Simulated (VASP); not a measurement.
# NbB2 (P6/mmm) in VASP: further runs, part 3 of 4

VASP 6.6.1. Earlier steps stand in the parts before.

**4. Single point, PBEsol (volume scaled by 0.88, then relaxed in part)**

The input, INCAR:

```
SYSTEM = NbB2
  PREC = Accurate
  ENCUT = 520
  EDIFF = 1E-7
  ISMEAR = 0
  SIGMA = 0.1
  LREAL = .False.
  LASPH = .True.
  NELM = 80
  ALGO = Normal
  ISIF = 2
  LWAVE = .False.
  LCHARG = .True.
  GGA = PS
  LELF = .True.
  LVHAR = .True.
  NBANDS = 16
```

The input, KPOINTS:

```
regular mesh
0
Gamma
  15 15 12
  0 0 0
```

The input, POSCAR:

```
NbB2
1.0
    2.9736922236      0.0000000000      0.0000000000
   -1.4868461118      2.5752930087      0.0000000000
    0.0000000000      0.0000000000      3.1364131569
Nb B
1 2
Direct
    0.0000000000      0.0000000000      0.0000000000
    0.3333333333      0.6666666667      0.5000000000
    0.6666666667      0.3333333333      0.5000000000
```

Potentials or basis: VASP PAW PBE potentials, release 64 (Nb_sv, B).

Run with:

```bash
> cat potpaw_PBE.64/Nb_sv/POTCAR potpaw_PBE.64/B/POTCAR > POTCAR
> mpirun -np 1 vasp_std > vasp.out
```

OUTCAR:

```text
SYSTEM = NbB2
   PREC = Accurate
   ENCUT = 520
   EDIFF = 1E-7
   ISMEAR = 0
   LREAL = .False.
   LASPH = .True.
   NELM = 80
   ISIF = 2
   GGA = PS

 ion  position               nearest neighbor table
   1  0.000  0.000  0.000-   2 2.33   3 2.33   2 2.33   3 2.33   3 2.33   3 2.33   2 2.33   2 2.33
                             3 2.33   3 2.33   2 2.33   2 2.33
   2  0.333  0.667  0.500-   3 1.72   3 1.72   3 1.72   1 2.33   1 2.33   1 2.33   1 2.33   1 2.33
                             1 2.33
   3  0.667  0.333  0.500-   2 1.72   2 1.72   2 1.72   1 2.33   1 2.33   1 2.33   1 2.33   1 2.33
                             1 2.33

  LATTYP: Found a hexagonal cell.
 ALAT       =     2.9736922236
 C/A-ratio  =     1.0547201664

  Lattice vectors:

 A1 = (   2.9736922236,   0.0000000000,   0.0000000000)
 A2 = (  -1.4868461118,   2.5752930087,   0.0000000000)
 A3 = (   0.0000000000,   0.0000000000,   3.1364131569)

Analysis of symmetry for initial positions (statically):
=====================================================================
 Subroutine PRICEL returns:
 Original cell was already a primitive cell.

 Routine SETGRP: Setting up the symmetry group for a
 hexagonal supercell.

 Subroutine GETGRP returns: Found 24 space group operations
 (whereof 24 operations were pure point group operations)
 out of a pool of 24 trial point group operations.

The static configuration has the point symmetry D_6h.

Analysis of symmetry for dynamics (positions and initial velocities):
=====================================================================
 Subroutine PRICEL returns:
 Original cell was already a primitive cell.

 Routine SETGRP: Setting up the symmetry group for a
 hexagonal supercell.

 Subroutine GETGRP returns: Found 24 space group operations
 (whereof 24 operations were pure point group operations)
 out of a pool of 24 trial point group operations.

The dynamic configuration has the point symmetry D_6h.

 Subroutine INISYM returns: Found 24 space group operations
 (whereof 24 operations are pure point group operations),
 and found     1 'primitive' translations

----------------------------------------------------------------------------------------

                                     Primitive cell

  volume of cell :      24.0191

  direct lattice vectors                    reciprocal lattice vectors
     2.973692224  0.000000000  0.000000000     0.336282280  0.194152665  0.000000000
    -1.486846112  2.575293009  0.000000000     0.000000000  0.388305329  0.000000000
     0.000000000  0.000000000  3.136413157     0.000000000  0.000000000  0.318835546

  length of vectors
     2.973692224  2.973692224  3.136413157     0.388305329  0.388305329  0.318835546

  position of ions in fractional coordinates (direct lattice)
     0.000000000  0.000000000  0.000000000
     0.333333333  0.666666667  0.500000000
     0.666666667  0.333333333  0.500000000

  ion indices of the primitive-cell ions
   primitive index   ion index
                 1           1
                 2           2
                 3           3

----------------------------------------------------------------------------------------

 KPOINTS: regular mesh

Automatic generation of k-mesh.
 Grid dimensions read from file:
 generate k-points for:   15   15   12

[... 21 lines left out ...]
  0.066667  0.000000  0.000000      6.000000
  0.133333  0.000000  0.000000      6.000000
  0.200000 -0.000000  0.000000      6.000000
  0.266667  0.000000  0.000000      6.000000
  0.333333  0.000000  0.000000      6.000000
[... 16 lines left out ...]
  0.333333  0.200000  0.000000     12.000000
  0.400000  0.200000  0.000000      6.000000
 [... further k-points ...]
   k-points           NKPTS =    189   k-points in BZ     NKDIM =    189   number of bands    NBANDS=     16
   number of dos      NEDOS =    301   number of ions     NIONS =      3
   total plane-waves  NPLWV =  13824
   dimension x,y,z NGX =    24 NGY =   24 NGZ =   24
   dimension x,y,z NGXF=    48 NGYF=   48 NGZF=   48
   ions per type =               1   2
   NGX,Y,Z   is equivalent  to a cutoff of  13.42, 13.42, 12.72 a.u.
   NGXF,Y,Z  is equivalent  to a cutoff of  26.83, 26.83, 25.44 a.u.
 SYSTEM =  NbB2
   PREC   = accura    normal or accurate (medium, high low for compatibility)
   ISTART =      0    job   : 0-new  1-cont  2-samecut
   ICHARG =      2    charge: 1-file 2-atom 10-const
   ISPIN  =      1    spin polarized calculation?
   LNONCOLLINEAR =      F non collinear calculations
   LSORBIT =      F    spin-orbit coupling
   LASPH  =      T    aspherical Exc in radial PAW
   ENCUT  =  520.0 eV  38.22 Ry    6.18 a.u.   5.53  5.53  5.83*2*pi/ulx,y,z
   NELM   =     80;   NELMIN=  2; NELMDL= -5     # of ELM steps
   EDIFF  = 0.1E-06   stopping-criterion for ELM
   LREAL  =      F    real-space projection
   EDIFFG = 0.1E-05   stopping-criterion for IOM
   NSW    =      0    number of steps for IOM
   IBRION =     -1    ionic relax: 0-MD 1-quasi-New 2-CG
   NFREE  =      0    steps in history (QN), initial steepest desc. (CG)
   ISIF   =      2    stress and relaxation
   ISYM   =      2    0-nonsym 1-usesym 2-fastsym
   POTIM  = 0.5000    time-step for ionic-motion
   TEBEG  =    0.0;   TEEND  =   0.0 temperature during run
   PSTRESS=    0.0 pullay stress
   NELECT =      19.0000    total number of electrons
   NUPDOWN=      -1.0000    fix difference up-down
   EMIN   =  10.00;   EMAX   =-10.00  energy-range for DOS
   EFERMI =   0.00;   METHOD = LEGACY
   ISMEAR =     0;   SIGMA  =   0.10  broadening in eV -4-tet -1-fermi 0-gaus
   EFERMI_NEDOS =   21; number of points for ismear=-14 and -15
   IALGO  =     38    algorithm
   IMIX   =      4    mixing-type and parameters
     AMIX     =   0.40;   BMIX     =  1.00
     AMIX_MAG =   1.60;   BMIX_MAG =  1.00
  volume/ion in A,a.u.               =       8.01        54.03
  Fermi-wavevector in a.u.,A,eV,Ry     =   1.514052  2.861143 31.189352  2.292353
  Thomas-Fermi vector in A             =   2.623761
   LORBIT       =      0    0 simple, 1 ext, 2 COOP (PROOUT), +10 PAW based schemes
   GGA     = PS    functional components
   LHFCALC =     F    Hartree Fock is set to
   AEXX    =    0.0000 exact exchange contribution
   IVDW    =     0    specifies the selected vdW correction
   LEPSILON=     F    determine dielectric tensor
   LRPA    =     F    only Hartree local field effects (RPA)
 non-spin polarized calculation
 Gauss-broadening in eV      SIGMA  =   0.10
  energy-cutoff  :      520.00
  volume of cell :       24.02
 maximum number of plane-waves:       672
 NGX is ok and might be reduce to    24
   NGX = 11   NGY = 11   NGZ = 11

 number of electron      19.0000000 magnetization

 Free energy of the ion-electron system (eV)
  ---------------------------------------------------
  ext. energy  EPLUGINS =         0.00000000
  ---------------------------------------------------
  free energy    TOTEN  =       -26.95221631 eV

  energy without entropy =      -26.94787644  energy(sigma->0) =      -26.95004637

 E-fermi :  14.5162     XC(G=0): -13.8841

 val. band max:       14.5062378960   @ k =   0.3333   0.0667   0.1667
 cond. band min:      14.5292780689   @ k =   0.0667   0.0667   0.5000
 fundamental gap:      0.0230401729
 Fermi energy:        14.5162386273

 k-point     1 :       0.0000    0.0000    0.0000
  band No.  band energies     occupation
      1     -41.0062      2.00000
      2     -17.2605      2.00000
      3     -16.6608      2.00000
      4     -16.6608      2.00000
      5      -0.6641      2.00000
      6       9.4441      2.00000
[... 433 lines left out ...]
      3     -17.1973      2.00000
      4     -17.0308      2.00000
      5       3.8378      2.00000
      6       4.6488      2.00000
[... 8 lines left out ...]
     15      24.0908      0.00000
     16      25.3089      0.00000

 [... further k-points ...]

------------------------ aborting loop because EDIFF is reached ----------------------------------------

  FORCE on cell =-STRESS in cart. coord.  units (eV):
  Direction    XX          YY          ZZ          XY          YZ          ZX
  --------------------------------------------------------------------------------------
  -------------------------------------------------------------------------------------
  Total        7.4431705      7.4431705      7.3900892      0.0000000      0.0000000      0.0000000
  in kB      496.4924143    496.4924143    492.9516547      0.0000000      0.0000000      0.0000000
  external PRESSURE =     495.3121611 kB  Pullay stress =       0.0000000 kB

 VOLUME and BASIS-vectors are now :
 -----------------------------------------------------------------------------
  energy-cutoff  :      520.00
  volume of cell :       24.02
      direct lattice vectors                 reciprocal lattice vectors
     2.973692224  0.000000000  0.000000000     0.336282280  0.194152665  0.000000000
    -1.486846112  2.575293009  0.000000000     0.000000000  0.388305329  0.000000000
     0.000000000  0.000000000  3.136413157     0.000000000  0.000000000  0.318835546

 POSITION                                       TOTAL-FORCE (eV/Angst)
 -----------------------------------------------------------------------------------
      0.00000      0.00000      0.00000         0.000000      0.000000      0.000000
     -0.00000      1.71686      1.56821         0.000000     -0.000000      0.000000
      1.48685      0.85843      1.56821        -0.000000      0.000000      0.000000
 -----------------------------------------------------------------------------------
    total drift:                               -0.000000      0.000000      0.000000

  FREE ENERGIE OF THE ION-ELECTRON SYSTEM (eV)
  ---------------------------------------------------
  free  energy   TOTEN  =       -26.9522163055 eV

  energy  without entropy=      -26.9478764354  energy(sigma->0) =      -26.95004637
```

OSZICAR:

```text
N       E                     dE             d eps       ncg     rms          rms(c)
DAV:   1     0.141865452871E+03    0.14187E+03   -0.10143E+04  6056   0.119E+03
DAV:   2    -0.243346502045E+02   -0.16620E+03   -0.16083E+03  7480   0.403E+02
DAV:   3    -0.301564842989E+02   -0.58218E+01   -0.57111E+01  9472   0.666E+01
DAV:   4    -0.303735698299E+02   -0.21709E+00   -0.21695E+00  7832   0.115E+01
DAV:   5    -0.303787350703E+02   -0.51652E-02   -0.51646E-02  9648   0.158E+00    0.147E+01
DAV:   6    -0.269364073434E+02    0.34423E+01   -0.10971E+01  9920   0.275E+01    0.422E+00
DAV:   7    -0.269499745865E+02   -0.13567E-01   -0.38946E-01  7208   0.523E+00    0.252E+00
DAV:   8    -0.269534130570E+02   -0.34385E-02   -0.80057E-02 11232   0.238E+00    0.332E-01
DAV:   9    -0.269524253985E+02    0.98766E-03   -0.48045E-03  8624   0.731E-01    0.143E-01
DAV:  10    -0.269522269029E+02    0.19850E-03   -0.63975E-04  8288   0.242E-01    0.265E-02
DAV:  11    -0.269522179471E+02    0.89558E-05   -0.64379E-05  8536   0.950E-02    0.180E-02
DAV:  12    -0.269522158171E+02    0.21299E-05   -0.56502E-06  9016   0.237E-02    0.500E-03
DAV:  13    -0.269522163714E+02   -0.55425E-06   -0.78493E-07  6784   0.107E-02    0.238E-03
DAV:  14    -0.269522163055E+02    0.65836E-07   -0.99376E-08  5232   0.306E-03
   1 F= -.26952216E+02 E0= -.26950046E+02  d E =-.433987E-02
```

It took 63 s on 1 thread of Intel Xeon 8259CL, shared host; peak memory 0.2 GiB.

Results:

| Property | Result |
| --- | --- |
| Free energy | -26.9522 eV |
| Pressure | 49.5 GPa |

Stress tensor (GPa, compression positive):
```
49.65  0.00  0.00
 0.00 49.65  0.00
 0.00  0.00 49.30
```

Levels at points of the mesh, in eV from the Fermi level:
```
           k point  band 6  band 7  band 8  band 9  band 10  band 11  band 12  band 13
(0.00, 0.00, 0.00)   -5.07   -5.07   -5.03   -3.17     1.58     1.58     3.82     3.82
(0.00, 0.00, 0.50)   -9.36   -2.35   -2.35   -2.23    -2.23    -1.43    -1.43     1.10
```

Caveat: the PAW data sets were made with another functional, which shifts forces and pressure a little.

**5. Single point, PBEsol (volume scaled by 0.91, then relaxed in part)**

The input, INCAR:

```
SYSTEM = NbB2
PREC = Accurate
ENCUT = 520
EDIFF = 1E-7
ISMEAR = 0
SIGMA = 0.1
LREAL = .FALSE.
LASPH = .TRUE.
NELM = 60
ALGO = Normal
ISIF = 2
LWAVE = .FALSE.
LCHARG = .FALSE.
GGA = PS
NBANDS = 16
```

The input, KPOINTS:

```
regular mesh
0
G
  15 15 12
  0 0 0
```

The input, POSCAR:

```
NbB2
1.0
    3.0049414829      0.0000000000      0.0000000000
   -1.5024707415      2.6023556611      0.0000000000
    0.0000000000      0.0000000000      3.1762302909
Nb B
1 2
Direct
    0.0000000000      0.0000000000      0.0000000000
    0.3333333333      0.6666666667      0.5000000000
    0.6666666667      0.3333333333      0.5000000000
```

Run with:

```bash
> cat potpaw_PBE.64/Nb_sv/POTCAR potpaw_PBE.64/B/POTCAR > POTCAR
> mpirun -np 1 vasp_std > vasp.out
```

It took 80 s on 1 thread of Intel Xeon 8259CL, shared host; peak memory 0.2 GiB.

It converged, with:

```yaml
Free_energy: -27.1657 eV
Pressure: 34.1 GPa
```

Stress tensor (GPa, compression positive):
```
34.29  0.00  0.00
 0.00 34.29  0.00
 0.00  0.00 33.86
```

Levels at points of the mesh, in eV from the Fermi level:
```
           k point  band 7  band 8  band 9  band 10  band 11  band 12
(0.00, 0.00, 0.00)   -4.89   -4.85   -3.17     1.49     1.49     3.65
(0.00, 0.00, 0.50)   -2.26   -2.26   -2.13    -2.13    -1.37    -1.37
```

Caveat: the PAW data sets were made with another functional, which shifts forces and pressure a little.

[end of part 3 of 4]
